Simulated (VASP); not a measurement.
# BaTiO₃, density of states: which settings are enough?

BaTiO₃, R3m (no. 160), 5 atoms in the cell. LDA; PAW potentials Ba_sv, Ti_sv, O (LDA set). VASP 6.6.1.

Wanted: density of states by 0.5 eV bins within 20 %; centre of the states within 12 eV below the valence top within 0.1 eV.

What the run is for: density of states; Accuracy asked: screening; k mesh of the density: 6 × 6 × 6.

POSCAR:
```
BaTiO3
1.0
    2.8273666084      1.6323808724      2.3183934932
   -2.8273666084      1.6323808724      2.3183934932
    0.0000000000     -3.2647617449      2.3183934932
Ba Ti O
1 1 3
Direct
    0.0000000000      0.0000000000      0.0000000000
    0.4845000000      0.4845000000      0.4845000000
    0.5086000000      0.0175000000      0.5086000000
    0.0175000000      0.5086000000      0.5086000000
    0.5086000000      0.5086000000      0.0175000000
```

The series start from Plane-wave cutoff (eV): 460; k-point mesh: 9 × 9 × 9; Energy points (NEDOS): 2001; Occupations for the DOS: ISMEAR=-5; Electronic threshold (eV): 1e-6; Precision mode (PREC): Accurate. Each series keeps the choices made before it, and each single choice may use up half of a tolerance. Times cover all steps of a run.

## Plane-wave cutoff (eV)

| Plane-wave cutoff (eV) | Density of states by 0.5 eV bins, largest deviation against the largest value | Centre of the states within 12 eV below the valence top (eV) | Time (s) |
|---|---|---|---|
| 320 | 2.3 % | -3.99 | 13 |
| 400 | 1.6 % | -4.01 | 21 |
| 460 | 0.29 % | -3.99 | 21 |
| 520 | 0.38 % | -3.99 | 29 |
| 640 (reference) | 0 % | -3.99 | 41 |

Chosen: 320, the loosest value from which every tighter one stays within half of the tolerance.

## k-point mesh

| k-point mesh | Density of states by 0.5 eV bins, largest deviation against the largest value | Centre of the states within 12 eV below the valence top (eV) | Time (s) |
|---|---|---|---|
| 4 × 4 × 4 | 20 % | -4.04 | 6.8 |
| 5 × 5 × 5 | 23 % | -3.92 | 6.2 |
| 6 × 6 × 6 | 12 % | -4.04 | 6.7 |
| 8 × 8 × 8 | 2.6 % | -4.05 | 9.0 |
| 9 × 9 × 9 | 7.6 % | -3.99 | 13 |
| 11 × 11 × 11 | 4.8 % | -4.02 | 13 |
| 14 × 14 × 14 | 0.86 % | -4.04 | 22 |
| 16 × 16 × 16 (reference) | 0 % | -4.05 | 32 |

Chosen: 11 × 11 × 11.

## Energy points (NEDOS)

| Energy points (NEDOS) | Density of states by 0.5 eV bins, largest deviation against the largest value | Centre of the states within 12 eV below the valence top (eV) | Time (s) |
|---|---|---|---|
| 301 | 9.2 % | -4.10 | 17 |
| 501 | 4.6 % | -4.03 | 18 |
| 1001 | 1.6 % | -4.03 | 16 |
| 2001 | 0.53 % | -4.02 | 13 |
| 4001 (reference) | 0 % | -4.02 | 17 |

Chosen: 501.

Taking the looser value saves no time here.

## Occupations for the DOS

| Occupations for the DOS | Density of states by 0.5 eV bins, largest deviation against the largest value | Centre of the states within 12 eV below the valence top (eV) | Time (s) |
|---|---|---|---|
| ISMEAR=-5 | 0 % | -4.03 | 18 |
| ISMEAR=-4 | 0 % | -4.03 | 16 |
| ISMEAR=0 SIGMA=0.05 | 7.2 % | -4.00 | 17 |
| ISMEAR=0 SIGMA=0.1 | 5.7 % | -4.01 | 16 |
| ISMEAR=-15 SIGMA=0.025 | 0 % | -4.03 | 17 |

Chosen: ISMEAR=-5; no other choice that stays within half of the tolerance saves 30 % of the time.

## Electronic threshold (eV)

| Electronic threshold (eV) | Density of states by 0.5 eV bins, largest deviation against the largest value | Centre of the states within 12 eV below the valence top (eV) | Time (s) |
|---|---|---|---|
| 0.001 | 0.58 % | -4.03 | 13 |
| 0.0001 | 3.1 % | -4.00 | 14 |
| 1e-5 | 0.038 % | -4.03 | 14 |
| 1e-6 (reference) | 0 % | -4.03 | 18 |

Chosen: 0.001.

## Precision mode (PREC)

| Precision mode (PREC) | Density of states by 0.5 eV bins, largest deviation against the largest value | Centre of the states within 12 eV below the valence top (eV) | Time (s) |
|---|---|---|---|
| Normal | 0.33 % | -4.03 | 10 |
| Accurate (reference) | 0 % | -4.03 | 13 |

Chosen: Normal.

## All choices together

| Input | Density of states by 0.5 eV bins, largest deviation against the largest value | Centre of the states within 12 eV below the valence top (eV) | Time (s) |
|---|---|---|---|
| defaults for smearing, thresholds and mesh (naive) | 24 % | -4.00 | 9.7 |
| chosen settings | 4.6 % | -4.03 | 10 |
| reference settings throughout | 0 % | -4.03 | 109 |

The tolerance is met.

## The input

INCAR.step1:
```
SYSTEM = BaTiO3
  GGA = CA
  ISMEAR = 0
  SIGMA = 0.03
  LWAVE = .FALSE.
  LCHARG = .TRUE.
  NBANDS = 42
  PREC = Normal
  LASPH = .TRUE.
  LREAL = .FALSE.
  ALGO = Normal
  EDIFF = 0.001
  NELM = 120
  GGA_COMPAT = .FALSE.
  ENCUT = 320
  EFERMI = MIDGAP
  LMAXMIX = 4
  KPAR = 4
```

INCAR.step2, as INCAR.step1 but for:
```
- ISMEAR = 0
- SIGMA = 0.03
- LCHARG = .TRUE.
+ ISMEAR = -5
+ LCHARG = .FALSE.
+ NEDOS = 501
+ LORBIT = 11
+ EMIN = -12.4143
+ EMAX = 12.5857
+ ICHARG = 11
```

KPOINTS.step1:
```
k-points
0
Gamma
  6 6 6
```

KPOINTS.step2:
```
Automatic mesh
0
Gamma
  11 11 11
  0 0 0
```

Commands (each step's output is kept before the next begins):
```
cat potpaw_LDA.64/Ba_sv/POTCAR potpaw_LDA.64/Ti_sv/POTCAR potpaw_LDA.64/O/POTCAR > POTCAR
cp INCAR.step1 INCAR
cp KPOINTS.step1 KPOINTS
mpirun -np 4 vasp_std > vasp.out
cp INCAR.step2 INCAR
cp KPOINTS.step2 KPOINTS
mpirun -np 4 vasp_std > vasp.out
```

The chosen input took VASP 6.6.1 10 s on 4 cores (Intel Xeon 6975P-C (Granite Rapids)), a shared host.

## An input that fails: tetrahedra on too few k points

VASP's message: IBZKPT: tetrahedron method fails for NKPT<4. NKPT = 1.

k mesh: 9 × 9 × 9 becomes 1 × 1 × 1.

Changes against the starting input:
```
(step 2)
- NELM = 120
- KPAR = 4
+ NELM = 97
```
